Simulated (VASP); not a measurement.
# Which magnetic order does Mn3Si take?, part 2 of 3

Aim: compare collinear orders of Mn3Si. The start is a cell from a database of measured crystal structures.

VASP 6.6.1, plane waves and PAW; the level of theory is named at each step.

Still holding for the runs below: The magnetic state follows from one typed start and may not be the lowest.

So far. Step 2 (Magnetic order, 4 atoms, start order ferro): The largest moment at the end is 2.64 μB, and the moments of the cell sum to 1.03 μB.

### Step 3. Magnetic order, 8 atoms, start order antiferro q=(0,1/2,1/2)

This step: PBE, spin-polarised, from moments of both signs; plane waves and PAW (Mn_pv, Si) (VASP 6.6.1).

System of this step: Mn3Si. The structure is cubic, space group Fm-3m (No. 225). The conventional cell has a = 5.722 Å, b = 5.722 Å, c = 5.722 Å, α = 90.00°, β = 90.00°, γ = 90.00°. Mn has 8 Mn at 2.48 Å and 6 Si at 2.86 Å nearest. Nearest to Mn lie 4 Si at 2.48 Å and 4 Mn at 2.48 Å. Nearest to Si lie 14 Mn at 2.48 to 2.86 Å. Farther neighbours are not listed.

Contents of INCAR:

```
SYSTEM = Mn3Si
PREC = Accurate
ENCUT = 350
EDIFF = 1E-06
NELM = 150
ISMEAR = -1
SIGMA = 0.1
LREAL = .FALSE.
ALGO = Normal
GGA = PE
NBANDS = 62
ISPIN = 2
MAGMOM = 3.5 -3.5 3.5 -3.5 -3.5 3.5 0 0
LASPH = .TRUE.
LMAXMIX = 4
LORBIT = 11
LWAVE = .FALSE.
LCHARG = .TRUE.
KPAR = 4
AMIX = 0.2
BMIX = 1E-04
AMIX_MAG = 0.8
BMIX_MAG = 1E-04
```

Contents of POSCAR:

```
Mn3Si
1.0
    0.0000000000      2.8610000000      2.8610000000
    5.7220000000      0.0000000000      5.7220000000
    5.7220000000      2.8610000000      2.8610000000
Mn Si
6 2
Direct
    0.5000000000      0.0000000000      0.5000000000
    0.5000000000      0.5000000000      0.5000000000
    0.2500000000      0.0000000000      0.2500000000
    0.2500000000      0.5000000000      0.2500000000
    0.7500000000      0.0000000000      0.7500000000
    0.7500000000      0.5000000000      0.7500000000
    0.0000000000      0.0000000000      0.0000000000
    0.0000000000      0.5000000000      0.0000000000
```

Contents of KPOINTS:

```
Automatic mesh
0
Gamma
10 5 10
0 0 0
```

Potentials, in the order of the species: Mn_pv and Si (PBE family, release 64).

Started as:

```bash
$ mpirun -np 4 vasp_std
```

Output:

```text
[banner, memory and clock lines left out]
running    4 mpi-ranks, on    1 nodes
 distrk:  each k-point on    1 cores,    4 groups
 distr:  one band on    1 cores,    1 groups

 POSCAR found type information on POSCAR MnSi
 POSCAR found :  2 types and       8 ions
 LDA part: xc-table for (Slater+PW92), standard interpolation
 POSCAR, INCAR and KPOINTS ok, starting setup
 FFT: planning ... GRIDC
 FFT: planning ... GRID_SOFT
 FFT: planning ... GRID
 WAVECAR not read
 entering main loop
       N       E                     dE             d eps       ncg     rms          rms(c)
DAV:   1     0.965097894021E+03    0.96510E+03   -0.36904E+04 16160   0.141E+03
DAV:   2     0.375331146745E+01   -0.96134E+03   -0.90975E+03 15630   0.463E+02
DAV:   3    -0.713078558145E+02   -0.75061E+02   -0.71249E+02 16478   0.147E+02
DAV:   4    -0.732846416281E+02   -0.19768E+01   -0.19614E+01 17206   0.240E+01
DAV:   5    -0.733200898419E+02   -0.35448E-01   -0.35439E-01 16738   0.344E+00    0.383E+01
DAV:   6    -0.672548650432E+02    0.60652E+01   -0.22353E+01 17214   0.320E+01    0.140E+01
DAV:   7    -0.675177640888E+02   -0.26290E+00   -0.36220E+00 17720   0.163E+01    0.113E+01
DAV:   8    -0.672507069811E+02    0.26706E+00   -0.12246E+00 17130   0.119E+01    0.752E+00
DAV:   9    -0.672232793767E+02    0.27428E-01   -0.39097E-01 17768   0.540E+00    0.473E+00
DAV:  10    -0.672830713156E+02   -0.59792E-01   -0.51148E-01 19338   0.397E+00    0.222E+00
DAV:  11    -0.673189493400E+02   -0.35878E-01   -0.10187E-01 19166   0.170E+00    0.147E+00
DAV:  12    -0.673382427163E+02   -0.19293E-01   -0.79800E-02 19276   0.170E+00    0.823E-01
DAV:  13    -0.673465146047E+02   -0.82719E-02   -0.21315E-02 19774   0.725E-01    0.595E-01
DAV:  14    -0.673513707273E+02   -0.48561E-02   -0.13649E-02 21008   0.658E-01    0.418E-01
DAV:  15    -0.673545481769E+02   -0.31774E-02   -0.13197E-02 20948   0.626E-01    0.319E-01
DAV:  16    -0.673573033232E+02   -0.27551E-02   -0.17547E-02 21096   0.757E-01    0.230E-01
DAV:  17    -0.673596469295E+02   -0.23436E-02   -0.29931E-02 20482   0.104E+00    0.143E-01
DAV:  18    -0.673604676951E+02   -0.82077E-03   -0.42481E-03 16658   0.298E-01    0.111E-01
DAV:  19    -0.673608568841E+02   -0.38919E-03   -0.22879E-03 23484   0.257E-01    0.949E-02
DAV:  20    -0.673611957963E+02   -0.33891E-03   -0.64741E-03 20590   0.487E-01    0.881E-02
DAV:  21    -0.673613658445E+02   -0.17005E-03   -0.97390E-04 18878   0.161E-01    0.603E-02
DAV:  22    -0.673614225221E+02   -0.56678E-04   -0.71816E-03 21646   0.558E-01    0.497E-02
DAV:  23    -0.673615198695E+02   -0.97347E-04   -0.42500E-04 17518   0.106E-01    0.170E-02
DAV:  24    -0.673615318466E+02   -0.11977E-04   -0.42738E-05 16344   0.504E-02    0.934E-03
DAV:  25    -0.673615339505E+02   -0.21039E-05   -0.54763E-05 18202   0.557E-02    0.480E-03
DAV:  26    -0.673615347200E+02   -0.76949E-06   -0.45212E-06 13666   0.125E-02
   1 F= -.67361535E+02 E0= -.67224822E+02  d E =-.273426E+00  mag=    -0.0000
```

The job ended after 8.3 min (4 MPI ranks of Intel Xeon Platinum 8375C at 2.90GHz (Ice Lake), shared host; peak memory 1.9 GiB).

Parts of OUTCAR (step 3):

```text
  LATTYP: Found a simple tetragonal cell.
 ALAT       =     4.0460650019
 C/A-ratio  =     1.4142135624

 Subroutine GETGRP returns: Found 16 space group operations
 (whereof 16 operations were pure point group operations)

The static configuration has the point symmetry D_4h.

 Found     63 irreducible k-points:

   k-points           NKPTS =     63   k-points in BZ     NKDIM =     63   number of bands    NBANDS=     62

   dimension x,y,z NGX =    28 NGY =   50 NGZ =   48
   dimension x,y,z NGXF=    56 NGYF=  100 NGZF=   96

   ENCUT  =  350.0 eV  25.72 Ry    5.07 a.u.   6.17 12.34 10.69*2*pi/ulx,y,z

   NELECT =      86.0000    total number of electrons

 E-fermi :  10.1339

 spin component 1
 k-point     1 :       0.0000    0.0000    0.0000
  band No.  band energies     occupation
    ...
     36       8.6592      1.00000
     37       8.9968      0.99999
     38       9.7348      0.98185
     39       9.7744      0.97327
     40       9.7744      0.97327
     41      10.5584      0.01413
     42      10.5736      0.01217
     43      10.6206      0.00764
     44      10.6206      0.00764
     45      10.8965      0.00049
    ...

 k-point     2 :       0.1000    0.0000    0.0000
  band No.  band energies     occupation
    ...
     36       8.7109      1.00000
     37       9.1991      0.99991
     38       9.6339      0.99331
     39       9.6836      0.98905
     40       9.7587      0.97706
     41      10.4089      0.06008
     42      10.4163      0.05603
     43      10.4890      0.02789
     44      10.5021      0.02456
     45      10.8749      0.00060
    ...

 k-point     3 :       0.2000    0.0000    0.0000
  band No.  band energies     occupation
    ...
     37       9.3000      0.99976
     38       9.4378      0.99905
     39       9.6615      0.99120
     40       9.7675      0.97502
     41      10.0756      0.64169
     42      10.2082      0.32239
     43      10.2215      0.29406
     44      10.2245      0.28788
     45      10.8667      0.00066
     46      11.0753      0.00008
    ...

 k-point     4 :       0.3000    0.0000    0.0000
  band No.  band energies     occupation
    ...
     40       9.7444      0.98007
     41       9.8554      0.94189
     42       9.9054      0.90765
     43       9.9463      0.86719
     44      10.0267      0.74499
     45      10.8541      0.00074
     46      10.9218      0.00038
     47      11.1751      0.00003
     48      11.3295      0.00001
     49      11.5524      0.00000
    ...

  Total       -7.2367859     -7.2859409     -7.2859409      0.0000000      0.0000000     -0.0000000
  in kB     -123.7777948   -124.6185406   -124.6185406      0.0000000      0.0000000     -0.0000000
  external PRESSURE =    -124.3382920 kB  Pullay stress =       0.0000000 kB

  energy-cutoff  :      350.00
  volume of cell :       93.67
      direct lattice vectors                 reciprocal lattice vectors
     0.000000000  2.861000000  2.861000000    -0.174764069  0.174764069  0.174764069
     5.722000000  0.000000000  5.722000000     0.000000000 -0.174764069  0.174764069
     5.722000000  2.861000000  2.861000000     0.174764069  0.174764069 -0.174764069

 POSITION                                       TOTAL-FORCE (eV/Angst)
 -----------------------------------------------------------------------------------
      2.86100      2.86100      2.86100         0.000552      0.000000      0.000000
      5.72200      2.86100      5.72200         0.000552      0.000000      0.000000
      1.43050      1.43050      1.43050        -0.000561      0.000000      0.000000
      4.29150      1.43050      4.29150        -0.000561      0.000000      0.000000
      4.29150      4.29150      4.29150        -0.000561      0.000000      0.000000
      7.15250      4.29150      7.15250        -0.000561      0.000000     -0.000000
      0.00000      0.00000      0.00000         0.000569      0.000000      0.000000
      2.86100      0.00000      2.86100         0.000569      0.000000      0.000000
 -----------------------------------------------------------------------------------
    total drift:                                0.000014     -0.000001     -0.000001

  FREE ENERGIE OF THE ION-ELECTRON SYSTEM (eV)
  ---------------------------------------------------
  free  energy   TOTEN  =       -67.3615347200 eV

  energy  without entropy=      -67.0881086761  energy(sigma->0) =      -67.22482170

 total charge
# of ion       s       p       d       tot
------------------------------------------
    1        0.371   6.345   5.085  11.801
    2        0.371   6.345   5.085  11.801
    3        0.334   6.346   5.216  11.895
    4        0.334   6.346   5.216  11.895
    5        0.334   6.346   5.216  11.895
    6        0.334   6.346   5.216  11.895
    7        0.717   0.889   0.000   1.606
    8        0.717   0.889   0.000   1.606
--------------------------------------------------
tot          3.511  39.850  31.034  74.395

 magnetization (x)
# of ion       s       p       d       tot
------------------------------------------
    1        0.018   0.024   2.195   2.236
    2       -0.018  -0.024  -2.195  -2.236
    3        0.000   0.000   0.003   0.003
    4       -0.000  -0.000  -0.003  -0.003
    5       -0.000  -0.000  -0.003  -0.003
    6        0.000   0.000   0.003   0.003
    7       -0.005   0.007   0.000   0.001
    8        0.005  -0.007   0.000  -0.001
--------------------------------------------------
tot          0.000   0.000   0.000   0.000

[... 6 further parts left out ...]
```

This step gave:

```
electronic cycles       : 26
electrons               : 86
free energy (TOTEN)     : -67.3615 eV
energy at zero smearing : -67.2248 eV
Fermi energy            : 10.13 eV
```

Spin moment in the PAW sphere by atom:

| atom | spin moment in the PAW sphere (μB) |
| --- | --- |
| Mn1 | 2.24 |
| Mn2 | -2.24 |
| Mn3 | 0.00 |
| Mn4 | 0.00 |
| Mn5 | 0.00 |
| Mn6 | 0.00 |
| Si7 | 0.00 |
| Si8 | 0.00 |

Spin density in the ac plane of the conventional cell at fractional y = 0.000, with atoms of Mn and Si within 0.2 Å of it.

Ten even steps from '_' (-3.2 e/Å³) to '@' (3.2 e/Å³), each cell a mean:
```
++++++++++++++##%%**++++++++++++
++++++++++++++++**++++++++++++++
++++++++++++++++++++++++++++++++
++++++++++++++++++++++++++++++++
====++++++++++++++++++++++++++==
--====++++++++++++++++++++======
..--====++++++++++++++++++====::
__::====++++++++++++++++++==--..
::======++++++++++++++++++====--
======++++++++++++++++++++++====
==++++++++++++++++++++++++++++==
++++++++++++++++++++++++++++++++
++++++++++++++++++++++++++++++++
++++++++++++++**##++++++++++++++
++++++++++++**%%@@##++++++++++++
```
Columns run along a (5.7 Å), rows up along c (5.7 Å), edges of the conventional cell, whose origin can differ from the input's. Atoms in or near the plane, at fractional coordinates: Mn at (0.50, 0.00), Mn at (0.00, 0.50), Si at (0.00, 0.00), Si at (0.50, 0.50).

Valence density in the ac plane of the conventional cell at fractional y = 0.000, with atoms of Mn and Si within 0.2 Å of it. It is the smooth field of the valence electrons, not physical close to the nuclei.

Ten steps, logarithmic in the rise over the least value, from '0' (0 e/Å³) to '9' (15 e/Å³), each cell a mean:
```
1222236897422221
2322223664322232
2222222232222222
2222222222222222
2222222222222222
6432222223222235
9742222212222368
9842222102222369
8632223222222257
4322222222222234
2222222222222222
2222222222222222
2222223343222222
2222225786322232
0222236998422221
```
Columns run along a (5.7 Å), rows up along c (5.7 Å), edges of the conventional cell, whose origin can differ from the input's. Atoms in or near the plane, at fractional coordinates: Mn at (0.50, 0.00), Mn at (0.00, 0.50), Si at (0.00, 0.00), Si at (0.50, 0.50).

The largest moment at the end is 2.24 μB, and the moments of the cell sum to 0.00 μB.

### Step 4. Magnetic order, 8 atoms, start order antiferro q=(0,0,1/2)

Edit INCAR of step 3 so:

```diff
@@ -12,3 +12,3 @@
 ISPIN = 2
-MAGMOM = 3.5 -3.5 3.5 -3.5 -3.5 3.5 0 0
+MAGMOM = 3.5 -3.5 3.5 -3.5 3.5 -3.5 0 0
 LASPH = .TRUE.
@@ -17,3 +17,3 @@
 LWAVE = .FALSE.
-LCHARG = .TRUE.
+LCHARG = .FALSE.
 KPAR = 4
```

Contents of POSCAR:

```
Mn3Si
1.0
    0.0000000000      2.8610000000      2.8610000000
    2.8610000000      0.0000000000      2.8610000000
    5.7220000000      5.7220000000      0.0000000000
Mn Si
6 2
Direct
    0.5000000000      0.5000000000      0.2500000000
    0.5000000000      0.5000000000      0.7500000000
    0.2500000000      0.2500000000      0.1250000000
    0.2500000000      0.2500000000      0.6250000000
    0.7500000000      0.7500000000      0.3750000000
    0.7500000000      0.7500000000      0.8750000000
    0.0000000000      0.0000000000      0.0000000000
    0.0000000000      0.0000000000      0.5000000000
```

Contents of KPOINTS:

```
Automatic mesh
0
Gamma
10 10 5
0 0 0
```

Started as:

```bash
$ mpirun -np 4 vasp_std
```

Output:

```text
[banner, memory and clock lines left out]
running    4 mpi-ranks, on    1 nodes
[...]
LDA part: xc-table for (Slater+PW92), standard interpolation
|                                                                             |
|           W    W    AA    RRRRR   N    N  II  N    N   GGGG   !!!           |
|           W    W   A  A   R    R  NN   N  II  NN   N  G    G  !!!           |
|           W    W  A    A  R    R  N N  N  II  N N  N  G       !!!           |
|           W WW W  AAAAAA  RRRRR   N  N N  II  N  N N  G  GGG   !            |
|           WW  WW  A    A  R   R   N   NN  II  N   NN  G    G                |
|           W    W  A    A  R    R  N    N  II  N    N   GGGG   !!!           |
|                                                                             |
|     Your reciprocal lattice and k-lattice belong to different lattice       |
|     classes:                                                                |
|                                                                             |
|        The reciprocal lattice is rhombohedral (trigonal),                   |
|        whereas your k-lattice is body-centered cubic.                       |
|                                                                             |
|     Results are often still useful ...                                      |
|                                                                             |

 POSCAR, INCAR and KPOINTS ok, starting setup
[...]
entering main loop
       N       E                     dE             d eps       ncg     rms          rms(c)
DAV:   1     0.967381952809E+03    0.96738E+03   -0.36924E+04 14808   0.141E+03
DAV:   2     0.494134528056E+01   -0.96244E+03   -0.91129E+03 14384   0.464E+02
DAV:   3    -0.704890190838E+02   -0.75430E+02   -0.71564E+02 15162   0.147E+02
DAV:   4    -0.725177794732E+02   -0.20288E+01   -0.20117E+01 16136   0.243E+01
[...]
DAV:  25    -0.674190275223E+02   -0.10549E-04   -0.37441E-05 14222   0.468E-02    0.840E-03
DAV:  26    -0.674190287830E+02   -0.12606E-05   -0.31487E-06 10242   0.119E-02    0.363E-03
DAV:  27    -0.674190290840E+02   -0.30103E-06   -0.93419E-07  8482   0.411E-03
   1 F= -.67419029E+02 E0= -.67297494E+02  d E =-.243071E+00  mag=     0.0000
```

Wall time 3.6 min (4 MPI ranks); peak memory 1.6 GiB.

OUTCAR, selected parts (step 4):

```text
  Total       -6.6424748     -6.6424748     -6.6424748     -0.0340144      0.0340144      0.0340144
  in kB     -113.6127137   -113.6127137   -113.6127137     -0.5817809      0.5817809      0.5817809
  external PRESSURE =    -113.6127137 kB  Pullay stress =       0.0000000 kB

 POSITION                                       TOTAL-FORCE (eV/Angst)
 -----------------------------------------------------------------------------------
      2.86100      2.86100      2.86100        -0.000000     -0.000000     -0.000000
      5.72200      5.72200      2.86100        -0.000000     -0.000000     -0.000000
      1.43050      1.43050      1.43050         0.057754      0.057754     -0.057754
      4.29150      4.29150      1.43050         0.057754      0.057754     -0.057754
      4.29150      4.29150      4.29150        -0.057754     -0.057754      0.057754
      7.15250      7.15250      4.29150        -0.057754     -0.057754      0.057754
      0.00000      0.00000      0.00000        -0.000000     -0.000000      0.000000
      2.86100      2.86100      0.00000        -0.000000     -0.000000     -0.000000
 -----------------------------------------------------------------------------------
    total drift:                                0.000000      0.000000      0.000000

  FREE ENERGIE OF THE ION-ELECTRON SYSTEM (eV)
  ---------------------------------------------------
  free  energy   TOTEN  =       -67.4190290840 eV

  energy  without entropy=      -67.1759585133  energy(sigma->0) =      -67.29749380

 magnetization (x)
# of ion       s       p       d       tot
------------------------------------------
    1        0.020   0.025   2.305   2.350
    2       -0.020  -0.025  -2.305  -2.350
    3       -0.006  -0.009  -0.548  -0.563
    4        0.006   0.009   0.548   0.563
    5       -0.006  -0.009  -0.548  -0.563
    6        0.006   0.009   0.548   0.563
    7        0.000   0.000   0.000   0.000
    8        0.000   0.000   0.000   0.000
--------------------------------------------------
tot          0.000   0.000   0.000   0.000

[... 3 further parts left out ...]
[key lines of the parts left out:]
E-fermi :  10.1890
```

Spin moment in the PAW sphere by atom:

| atom | spin moment in the PAW sphere (μB) |
| --- | --- |
| Mn1 | 2.35 |
| Mn2 | -2.35 |
| Mn3 | -0.56 |
| Mn4 | 0.56 |
| Mn5 | -0.56 |
| Mn6 | 0.56 |
| Si7 | 0.00 |
| Si8 | 0.00 |

The largest moment at the end is 2.35 μB, and the moments of the cell sum to 0.00 μB.

[end of part 2 of 3]

[Lines on the potential files, build, host, timing and source positions are cut from VASP's logs without a mark.]

[Logs are printed without paths, hosts, clocks, repeated set-up lines and the standing remarks that a program may print on its own settings, such as how far it seeks lower states.]

[Hosts, paths, dates, database ids (printed as entryN), source tags and the programs' standing remarks are cut or masked in the printed files.]

[Runs that stopped without an error message from VASP are left out.]

[In band tables of VASP the shares of atoms and orbitals are scaled to a sum of 1 inside the atoms' spheres.]
